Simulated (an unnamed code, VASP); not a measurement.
# Cu3AsS4 (Pmn2_1 (measured, COD) Cu3AsS4, displaced supercell) in two plane-wave programs

One calculation is typed for both programs; each brings its own data sets and cutoff. How far apart do they land? The cell is taken from a series of runs on this material, whose earlier steps may have relaxed or scaled it; both programs get it as it stands.

Calculated with the unnamed code; plane waves, with VASP 6.6.1 beside it; single point at PBE.

## (1) Starting point

The cell holds 64 atoms: 24 Cu, 8 As and 32 S. Cell: a = 7.430 Å, b = 12.920 Å, c = 12.360 Å, α = 90.0°, β = 90.0°, γ = 90.0°. It derives from Cu3AsS4 (Pmn2_1 (measured, COD)), repeated 1×2×2. As first built, before any earlier steps moved the atoms: Pmn2_1 (measured, COD) Cu3AsS4 (cell 7.43, 6.46, 6.18, 90, 90, 90), 1 x 2 x 2 conventional cells; every coordinate displaced by a Gaussian of 0.05 A.

## (2) VASP: single point, PBE

A single point gives forces, pressure and levels at one fixed geometry, so differences don't come from the geometry; what else differs is listed under the comparison.

Lines of VASP's logs that name or quote its potential files are left out.

Input file INCAR:

```
SYSTEM = Cu3AsS4
PREC = Accurate
ENCUT = 400
EDIFF = 1E-05
NELM = 100
ISMEAR = 0
SIGMA = 0.025
LREAL = Auto
ALGO = Fast
GGA = PE
NBANDS = 296
LASPH = .TRUE.
LORBIT = 11
LWAVE = .FALSE.
LCHARG = .FALSE.
NCORE = 8
ISIF = 2
```

Input file POSCAR:

```
Cu3AsS4
1.0
    7.4300000000      0.0000000000      0.0000000000
    0.0000000000     12.9200000000      0.0000000000
    0.0000000000      0.0000000000     12.3600000000
Cu As S
24 8 32
Direct
    0.0082900000      0.0785800000      0.2499100000
    0.4999000000      0.4132500000      0.9990600000
    0.7634800000      0.1716900000      0.4969000000
    0.7413100000      0.3214600000      0.2437700000
    0.2562400000      0.3295800000      0.2471300000
    0.2587300000      0.1713200000      0.4959000000
    0.9929000000      0.0717000000      0.7559300000
    0.5095100000      0.4133400000      0.4917400000
    0.7583500000      0.1692900000      0.9940500000
    0.7437000000      0.3279600000      0.7402000000
    0.2603300000      0.3378400000      0.7424300000
    0.2458200000      0.1674400000      0.9861900000
    0.0032700000      0.5818100000      0.2475300000
    0.4974800000      0.9210600000      0.0043400000
    0.7435500000      0.6694300000      0.4940000000
    0.7550400000      0.8286000000      0.2387500000
    0.2460000000      0.8329300000      0.2491900000
    0.2431800000      0.6674200000      0.4905400000
    0.9968100000      0.5774800000      0.7499100000
    0.4939900000      0.9167300000      0.4974500000
    0.7551200000      0.6674800000      0.9944700000
    0.7565100000      0.8381900000      0.7444100000
    0.2573700000      0.8352700000      0.7392200000
    0.2517400000      0.6626600000      0.9974900000
    0.0174500000      0.4161600000      0.0000600000
    0.4909000000      0.0924800000      0.2530200000
    0.9886400000      0.4187700000      0.5019900000
    0.4928800000      0.0839100000      0.7503600000
    0.0091400000      0.9130200000      0.0004300000
    0.4898800000      0.5909100000      0.2522700000
    0.0009200000      0.9168500000      0.4990000000
    0.4953600000      0.5895000000      0.7432700000
    0.0151100000      0.4160100000      0.1796300000
    0.4997800000      0.0840800000      0.4273200000
    0.0098900000      0.0692400000      0.4334200000
    0.4994800000      0.4304200000      0.1950800000
    0.7397400000      0.1588300000      0.1834200000
    0.7430200000      0.3319100000      0.4318800000
    0.2421100000      0.3432600000      0.4344500000
    0.2574100000      0.1686300000      0.1828800000
    0.0015500000      0.4147200000      0.6644100000
    0.4929200000      0.0765400000      0.9281400000
    0.0106200000      0.0638500000      0.9291900000
    0.4987100000      0.4270600000      0.6896600000
    0.7469100000      0.1647300000      0.6781500000
    0.7649100000      0.3360900000      0.9307300000
    0.2492700000      0.3328300000      0.9316200000
    0.2520200000      0.1674900000      0.6817700000
    0.0032500000      0.9176000000      0.1810000000
    0.4922100000      0.5839400000      0.4252200000
    0.9945100000      0.5636200000      0.4409100000
    0.5120400000      0.9240400000      0.1852700000
    0.7417400000      0.6642400000      0.1859600000
    0.7479700000      0.8323900000      0.4287400000
    0.2564200000      0.8264900000      0.4393700000
    0.2514600000      0.6637100000      0.1835700000
    0.0059200000      0.9138700000      0.6736400000
    0.4916500000      0.5889500000      0.9292000000
    0.0033200000      0.5787200000      0.9377300000
    0.5012000000      0.9245800000      0.6919600000
    0.7553400000      0.6686600000      0.6835900000
    0.7500900000      0.8423600000      0.9358400000
    0.2547300000      0.8390600000      0.9332300000
    0.2593700000      0.6649500000      0.6864900000
```

Input file KPOINTS:

```
Automatic mesh
0
Gamma
5 3 3
0 0 0
```

The projector-augmented-wave data sets are Cu, As and S (PBE family, release 64).

The run is started by

```
$ mpirun -np 8 vasp_std
```

Numbers of over 12 decimals in the logs are rounded to 6 here.

The program printed:

```text
[banner, memory and clock lines left out]
running    8 mpi-ranks, on    1 nodes
[...]
|                                                                             |
|           W    W    AA    RRRRR   N    N  II  N    N   GGGG   !!!           |
|           W    W   A  A   R    R  NN   N  II  NN   N  G    G  !!!           |
|           W    W  A    A  R    R  N N  N  II  N N  N  G       !!!           |
|           W WW W  AAAAAA  RRRRR   N  N N  II  N  N N  G  GGG   !            |
|           WW  WW  A    A  R   R   N   NN  II  N   NN  G    G                |
|           W    W  A    A  R    R  N    N  II  N    N   GGGG   !!!           |
|                                                                             |
|     For optimal performance we recommend to set                             |
|       NCORE = 2 up to number-of-cores-per-socket                            |
|     NCORE specifies how many cores store one orbital (NPAR=cpu/NCORE).      |
|     This setting can greatly improve the performance of VASP for DFT.       |
|     The default, NCORE=1 might be grossly inefficient on modern             |
|     multi-core architectures or massively parallel machines. Do your        |
|     Unfortunately you need to use the default for GW and RPA                |
|     calculations (for HF NCORE is supported but not extensively tested      |
|     yet).                                                                   |
|                                                                             |

 LDA part: xc-table for (Slater+PW92), standard interpolation
 POSCAR, INCAR and KPOINTS ok, starting setup
[...]
entering main loop
       N       E                     dE             d eps       ncg     rms          rms(c)
DAV:   1     0.502718566077E+04    0.50272E+04   -0.16692E+05 13616   0.159E+03
DAV:   2     0.802213358365E+03   -0.42250E+04   -0.40721E+04 13616   0.436E+02
DAV:   3    -0.144276335949E+03   -0.94649E+03   -0.88815E+03 17224   0.222E+02
DAV:   4    -0.286343637865E+03   -0.14207E+03   -0.13660E+03 21512   0.939E+01
[...]
RMM:  19    -0.268658426534E+03    0.80151E-04   -0.48933E-04 18066   0.392E-02    0.633E-02
RMM:  20    -0.268658367771E+03    0.58763E-04   -0.39119E-04 18691   0.335E-02    0.848E-03
RMM:  21    -0.268658372341E+03   -0.45705E-05   -0.53352E-05 12372   0.240E-02
   1 F= -.26865837E+03 E0= -.26865837E+03  d E =-.815432E-08
```

OUTCAR, selected parts (step 2):

```text
  Total        9.6509319     20.9383861     18.5939794     -3.0428528     -3.9017090      0.7252542
  in kB       13.0319689     28.2737875     25.1080584     -4.1088636     -5.2686052      0.9793344
  external PRESSURE =      22.1379383 kB  Pullay stress =       0.0000000 kB

 POSITION                                       TOTAL-FORCE (eV/Angst)
 -----------------------------------------------------------------------------------
      0.06159      1.01525      3.08889        -0.077860      0.171632     -0.068950
      3.71426      5.33919     12.34838         0.232318      0.293737      0.108878
      5.67266      2.21823      6.14168        -0.144550     -0.482831     -0.161856
      5.50793      4.15326      3.01300         0.238059      0.524788      0.031362
      1.90386      4.25817      3.05453        -0.049630      0.344626      0.213813
      1.92236      2.21345      6.12932        -0.087861      0.152791      0.053642
      7.37725      0.92636      9.34329        -0.026923      0.313013     -0.929634
      3.78566      5.34035      6.07791        -0.565347      0.373654      0.500621
      5.63454      2.18723     12.28646        -0.122345     -0.231482     -0.089429
      5.52569      4.23724      9.14887         0.104773      0.234351      0.180820
      1.93425      4.36489      9.17643        -0.284139     -0.278482      0.116427
      1.82644      2.16332     12.18931         0.084223     -0.181861      0.291314
      0.02430      7.51699      3.05947        -0.250712     -0.127352      0.148385
      3.69628     11.90010      0.05364         0.114286     -0.174177      0.156586
[...]
-----------------------------------------------------------------------------------
    total drift:                                0.011390     -0.030930     -0.027295

  FREE ENERGIE OF THE ION-ELECTRON SYSTEM (eV)
  ---------------------------------------------------
  free  energy   TOTEN  =      -268.6583723414 eV

  energy  without entropy=     -268.6583723332  energy(sigma->0) =     -268.65837234

[... 2 further parts left out ...]
```

This run has no spin polarisation, although Cu can carry a moment. The gap is read on the k-mesh alone, so it is an upper bound where the band edges lie off the mesh.

## (3) the unnamed code: single point, PBE

The unnamed code runs on its default PAW (the set named soft_2) files.

The same cell, functional, mesh and smearing now go to the unnamed code, which takes its cutoff from its data sets.

Input file input.yaml:

```yaml
crystal:
  lattice:
    - [7.43, 0.0, 0.0]
    - [0.0, 12.92, 0.0]
    - [0.0, 0.0, 12.36]
  atoms:
    - { symbol: Cu, position: [0.00829, 0.07858, 0.24991] }
    - { symbol: Cu, position: [0.4999, 0.41325, 0.99906] }
    - { symbol: Cu, position: [0.76348, 0.17169, 0.4969] }
    - { symbol: Cu, position: [0.74131, 0.32146, 0.24377] }
    - { symbol: Cu, position: [0.25624, 0.32958, 0.24713] }
    - { symbol: Cu, position: [0.25873, 0.17132, 0.4959] }
    - { symbol: As, position: [0.01745, 0.41616, 6.0e-05] }
    - { symbol: As, position: [0.4909, 0.09248, 0.25302] }
    - { symbol: S, position: [0.01511, 0.41601, 0.17963] }
    - { symbol: S, position: [0.49978, 0.08408, 0.42732] }
    - { symbol: S, position: [0.00989, 0.06924, 0.43342] }
    - { symbol: S, position: [0.49948, 0.43042, 0.19508] }
    - { symbol: S, position: [0.73974, 0.15883, 0.18342] }
    - { symbol: S, position: [0.74302, 0.33191, 0.43188] }
    - { symbol: S, position: [0.24211, 0.34326, 0.43445] }
    - { symbol: S, position: [0.25741, 0.16863, 0.18288] }
    - { symbol: Cu, position: [0.9929, 0.0717, 0.75593] }
    - { symbol: Cu, position: [0.50951, 0.41334, 0.49174] }
    - { symbol: Cu, position: [0.75835, 0.16929, 0.99405] }
    - { symbol: Cu, position: [0.7437, 0.32796, 0.7402] }
    - { symbol: Cu, position: [0.26033, 0.33784, 0.74243] }
    - { symbol: Cu, position: [0.24582, 0.16744, 0.98619] }
    - { symbol: As, position: [0.98864, 0.41877, 0.50199] }
    - { symbol: As, position: [0.49288, 0.08391, 0.75036] }
    - { symbol: S, position: [0.00155, 0.41472, 0.66441] }
    - { symbol: S, position: [0.49292, 0.07654, 0.92814] }
    - { symbol: S, position: [0.01062, 0.06385, 0.92919] }
    - { symbol: S, position: [0.49871, 0.42706, 0.68966] }
    - { symbol: S, position: [0.74691, 0.16473, 0.67815] }
    - { symbol: S, position: [0.76491, 0.33609, 0.93073] }
    - { symbol: S, position: [0.24927, 0.33283, 0.93162] }
    - { symbol: S, position: [0.25202, 0.16749, 0.68177] }
    - { symbol: Cu, position: [0.00327, 0.58181, 0.24753] }
    - { symbol: Cu, position: [0.49748, 0.92106, 0.00434] }
    - { symbol: Cu, position: [0.74355, 0.66943, 0.494] }
    - { symbol: Cu, position: [0.75504, 0.8286, 0.23875] }
    - { symbol: Cu, position: [0.246, 0.83293, 0.24919] }
    - { symbol: Cu, position: [0.24318, 0.66742, 0.49054] }
    - { symbol: As, position: [0.00914, 0.91302, 0.00043] }
    - { symbol: As, position: [0.48988, 0.59091, 0.25227] }
    - { symbol: S, position: [0.00325, 0.9176, 0.181] }
    - { symbol: S, position: [0.49221, 0.58394, 0.42522] }
    - { symbol: S, position: [0.99451, 0.56362, 0.44091] }
    - { symbol: S, position: [0.51204, 0.92404, 0.18527] }
    - { symbol: S, position: [0.74174, 0.66424, 0.18596] }
    - { symbol: S, position: [0.74797, 0.83239, 0.42874] }
    - { symbol: S, position: [0.25642, 0.82649, 0.43937] }
    - { symbol: S, position: [0.25146, 0.66371, 0.18357] }
    - { symbol: Cu, position: [0.99681, 0.57748, 0.74991] }
    - { symbol: Cu, position: [0.49399, 0.91673, 0.49745] }
    - { symbol: Cu, position: [0.75512, 0.66748, 0.99447] }
    - { symbol: Cu, position: [0.75651, 0.83819, 0.74441] }
    - { symbol: Cu, position: [0.25737, 0.83527, 0.73922] }
    - { symbol: Cu, position: [0.25174, 0.66266, 0.99749] }
    - { symbol: As, position: [0.00092, 0.91685, 0.499] }
    - { symbol: As, position: [0.49536, 0.5895, 0.74327] }
    - { symbol: S, position: [0.00592, 0.91387, 0.67364] }
    - { symbol: S, position: [0.49165, 0.58895, 0.9292] }
    - { symbol: S, position: [0.00332, 0.57872, 0.93773] }
    - { symbol: S, position: [0.5012, 0.92458, 0.69196] }
    - { symbol: S, position: [0.75534, 0.66866, 0.68359] }
    - { symbol: S, position: [0.75009, 0.84236, 0.93584] }
    - { symbol: S, position: [0.25473, 0.83906, 0.93323] }
    - { symbol: S, position: [0.25937, 0.66495, 0.68649] }
kpoints:
  mp_grid: { grid: [5, 3, 3] }
hamiltonian:
  xc: pbe
scf:
  occupations: { method: gaussian, width: 0.025 }
output:
  forces: true
  stress: true
  populations: true
  dos:
    method: { smearing: { sigma: 0.15 } }
    de: 0.1
    projected: { site_lists: { As: [As], Cu: [Cu], S: [S] } }
  eigenvalues: true
```

The run is started by

```
$ dft run input.yaml --threads 8 --pin off --max-ram 15872MiB --backend cpu --events-out ev --progress --plain --runs-dir out
```

The program printed:

```text
Engine: dft, aarch64-unknown-linux-gnu
Pseudopotentials: kind: paw
Pseudopotential: Cu, paw, valence charge 19, recommended cutoff 420 eV (normal), Cu.paw
Pseudopotential: As, paw, valence charge 15, recommended cutoff 420 eV (normal), As.paw
Pseudopotential: S, paw, valence charge 6, recommended cutoff 420 eV (normal), S.paw
Functional definition: PBE
  parameter kappa = 0.804
  parameter beta = 0.066725
  exchange = pbe_x(kappa = kappa, mu = beta*pi^2/3)
  correlation = pbe_c(beta = beta)
Crystal: 64 atoms, lattice volume = 1186.506 Å³
Basis set: ecut = 420 eV, 23195 PW (Γ), exchange–correlation on 100×180×180 points (8 copies of the dense FFT grid, shifted against one another)
Bands: 461, of which v1, the nominal top of the filled ones, is band 384 counted from 1 (383 counted from 0)
Symmetry: 1 space group operations
Space group: P1 (ITA 1), of the structure as read, at distance tolerance 1.1e-4 Å
k-points: 23 of 45 (time reversal used)
Non-local potential: Cu, projectors of the file, l = 0: 3, l = 1: 2, l = 2: 3, l = 3: 1
Non-local potential: As, projectors of the file, l = 0: 2, l = 1: 2, l = 2: 3, l = 3: 1
Non-local potential: S, projectors of the file, l = 0: 2, l = 1: 2, l = 2: 2
PAW form: soft (Blöchl's): semilocal exchange-correlation on the pseudo side does not see the compensation charge
PAW one-centre angular grid: Cu, 590 points (default); XC on 64 Gauss nodes
PAW one-centre angular grid: As, 590 points (default); XC on 64 Gauss nodes
PAW one-centre angular grid: S, 110 points (default); XC on 64 Gauss nodes
Initial density: superposition of atomic densities (neutral atoms: chi_scale 0, normalization atom), corrected by the library's trained network
Initial wavefunctions: pseudopotential atomic-orbital guess
Functional: x = pbe(κ = 0.804, μ = 0.219515), c = pbe(β = 0.066725)
SCF iter   1: F=—  HF=-226729.020128 eV  |F-HF|=—  |Δ(HF+E_count)|=         —  Δρ=2.34e-3  dr2=9.40e-2  ethr=1.77e-3  ⟨swp⟩=6.0  Hψ=40782  notcnv=0  defer=144
preconditioner: auto → Resta (q_TF=auto, 2.538 Å⁻¹)  ε∞=8.8  [insulator: Δε(μ)=0.175 eV  Ē_g=8.615 eV  σ=0.025 eV  W_gap=1.00  n_scr=312 (ndim 8)  ℏωp=24.0 eV  f_vac=0.053  D(μ)=0.00/eV (n_scr^D=0)  ε∞_Penn≈8.8]
SCF iter   2: F=—  HF=-226729.013427 eV  |F-HF|=—  |Δ(HF+E_count)|=   6.70e-3  Δρ=2.14e-3  dr2=3.61e-2  ethr=1.22e-5  ⟨swp⟩=2.0  Hψ=18101  notcnv=0  defer=1587
SCF iter   3: F=—  HF=-226729.010518 eV  |F-HF|=—  |Δ(HF+E_count)|=   2.91e-3  Δρ=1.45e-3  dr2=2.59e-2  ethr=4.70e-6  ⟨swp⟩=2.0  Hψ=17963  notcnv=0  defer=1587
SCF iter   4: F=—  HF=-226729.008707 eV  |F-HF|=—  |Δ(HF+E_count)|=   1.81e-3  Δρ=3.42e-4  dr2=1.72e-3  ethr=3.38e-6  ⟨swp⟩=2.0  Hψ=11872  notcnv=0  defer=1587
SCF iter   5: F=—  HF=-226729.008962 eV  |F-HF|=—  |Δ(HF+E_count)|=   2.55e-4  Δρ=3.92e-4  dr2=1.42e-3  ethr=2.23e-7  ⟨swp⟩=2.0  Hψ=17756  notcnv=0  defer=1587
SCF iter   6: F=—  HF=-226729.008786 eV  |F-HF|=—  |Δ(HF+E_count)|=   1.76e-4  Δρ=8.91e-5  dr2=1.28e-4  ethr=1.85e-7  ⟨swp⟩=2.0  Hψ=12667  notcnv=0  defer=1587
SCF iter   7: F=—  HF=-226729.008797 eV  |F-HF|=—  |Δ(HF+E_count)|=   1.06e-5  Δρ=7.36e-5  dr2=5.47e-5  ethr=1.67e-8  ⟨swp⟩=2.0  Hψ=17687  notcnv=0  defer=1587
SCF iter   8: F=—  HF=-226729.008491 eV  |F-HF|=—  |Δ(HF+E_count)|=   3.06e-4  Δρ=5.43e-5  dr2=2.67e-5  ethr=7.12e-9  ⟨swp⟩=2.0  Hψ=17687  notcnv=0  defer=1587
SCF iter   9: F=—  HF=-226729.008494 eV  |F-HF|=—  |Δ(HF+E_count)|=   3.93e-6  Δρ=2.76e-5  dr2=7.79e-6  ethr=3.47e-9  ⟨swp⟩=2.0  Hψ=17043  notcnv=0  defer=1587
SCF iter  10: F=—  HF=-226729.008499 eV  |F-HF|=—  |Δ(HF+E_count)|=   4.14e-6  Δρ=3.11e-5  dr2=8.14e-6  ethr=1.01e-9  ⟨swp⟩=2.0  Hψ=17687  notcnv=0  defer=1587
SCF iter  11: F=—  HF=-226729.008498 eV  |F-HF|=—  |Δ(HF+E_count)|=   1.08e-6  Δρ=6.86e-6  dr2=5.02e-7  ethr=1.01e-9  ⟨swp⟩=2.0  Hψ=17687  notcnv=0  defer=1587
SCF iter  12: F=—  HF=-226729.008498 eV  |F-HF|=—  |Δ(HF+E_count)|=   1.12e-7  Δρ=2.56e-6  dr2=1.01e-7  ethr=6.53e-11  ⟨swp⟩=2.0  Hψ=12503  notcnv=0  defer=1587
SCF iter  13: F=—  HF=-226729.008498 eV  |F-HF|=—  |Δ(HF+E_count)|=   1.44e-7  Δρ=4.36e-6  dr2=1.77e-7  ethr=1.30e-11  ⟨swp⟩=9.1  Hψ=45432  notcnv=0
SCF iter  14: F=-226729.008498 eV  HF=-226729.008498 eV  |F-HF|=3.25e-8  |Δ(HF+E_count)|=   3.90e-9  Δρ=2.05e-6  dr2=3.93e-8  ethr=1.30e-11  ⟨swp⟩=1.0  Hψ=28198  notcnv=0
SCF 1 converged in 14 iterations: F = -226729.008498 eV  dr2 = 3.93e-8
  greatest PAW one-centre occupation: 1.000 electrons in one spin orbital (limit 2), on the Cu atom at site 18 (counted from 0), in its partial waves of l = 0
SCF converged after 14 iterations
Free energy (F): -226729.008498 eV
Harris-Foulkes:  -226729.008498 eV  (|F-HF|=3.25e-8)
Internal energy: -226729.008497 eV  (E = F + TS)
E sigma→0 (E₀):  -226729.008498 eV
Entropy (-TS):   -0.000000 eV (-0.000 meV/atom)
Fermi energy:    8.746103 eV
--- Per-component energies (eV) ---
  E_band       = -14032.479173
[...]
k-point 22: bands = [... 380 lower, 8.1996, 8.2533, 8.3125, 8.3808, 9.3676, 9.4107, 9.4629, 9.5360, ... 73 higher]
--- Löwdin populations: 64 sites ---
  site symbol       q [e]
     0     Cu     18.3722
     1     Cu     18.3929
     2     Cu     18.3755
     3     Cu     18.3901
     4     Cu     18.3647
     5     Cu     18.3813
     6     As     14.3090
     7     As     14.2892
     8      S      6.4774
     9      S      6.4533
    10      S      6.4333
    11      S      6.4913
    12      S      6.4513
    13      S      6.4698
    14      S      6.5107
    15      S      6.4293
    16     Cu     18.3762
    17     Cu     18.3735
    18     Cu     18.4017
    19     Cu     18.3822
    20     Cu     18.3750
    21     Cu     18.3794
    22     As     14.2330
    23     As     14.3114
[...]
56      S      6.4462
    57      S      6.5144
    58      S      6.4545
    59      S      6.4472
    60      S      6.4809
    61      S      6.4794
    62      S      6.4637
    63      S      6.4287
  spilling = 0.007626 (of n_electrons = 768.000000)
```

Run time: 16 min. Hardware: 8 threads of Arm Neoverse V1, shared host; peak memory 11 GiB.

## (4) Comparison

Known differences besides the PAW data sets themselves: the data sets hold 768 valence electrons in the unnamed code (default PAW (the set named soft_2) files) and 496 in VASP; the cutoff is 420 eV in the unnamed code and 400 eV in VASP (PREC = Accurate, projectors in real space). Total energies have different zeros and are not compared.

Compared:

| quantity | unnamed code | VASP | difference |
| --- | --- | --- | --- |
| pressure (GPa) | 2.27 | 2.21 | +0.05 |
| gap on the k mesh (eV) | 0.138 | 0.168 | -0.030 |

Forces on 10 of the 64 atoms, picked by the larger force of the two programs (eV/Å; atoms numbered as in POSCAR):

| atom | unnamed code x, y, z | VASP x, y, z |
| --- | --- | --- |
| As26 | 0.554, -1.505, -0.880 | 0.559, -1.528, -0.901 |
| As27 | 0.047, -3.105, -2.590 | 0.047, -3.158, -2.643 |
| As31 | -0.069, -1.678, -0.980 | -0.076, -1.706, -0.995 |
| As32 | 1.345, -0.230, 1.207 | 1.360, -0.232, 1.230 |
| S35 | -0.112, 1.880, -0.243 | -0.110, 1.865, -0.236 |
| S41 | -0.018, -0.183, 4.339 | -0.021, -0.191, 4.369 |
| S43 | -0.460, 2.114, 0.521 | -0.463, 2.102, 0.531 |
| S50 | 0.182, 0.142, 1.646 | 0.181, 0.144, 1.627 |
| S51 | -0.085, 4.070, -1.589 | -0.089, 4.090, -1.601 |
| S64 | -1.484, 0.746, -0.760 | -1.472, 0.737, -0.758 |

The forces differ by 16 meV/Å r.m.s., which is 2.1 % of the r.m.s. force of 0.77 eV/Å (both taken over all components).

## (5) Summary of results

```
r.m.s. force difference (single point, PBE) : 2.1 % of the r.m.s. force
```

What this shows: The r.m.s. force difference is 2.1 % of the r.m.s. force (single point, PBE), within the 3 % picked in this series as the mark of a large difference. Differences of this kind measure data sets and numerical settings, not the functional's error against experiment.

[Lines on the potential files, build, host, timing and source positions are cut from VASP's logs without a mark.]

[Logs are printed without paths, hosts, clocks, repeated set-up lines and the standing remarks that a program may print on its own settings, such as how far it seeks lower states.]

[Hosts, paths, dates, database ids (printed as entryN), source tags and the programs' standing remarks are cut or masked in the printed files.]
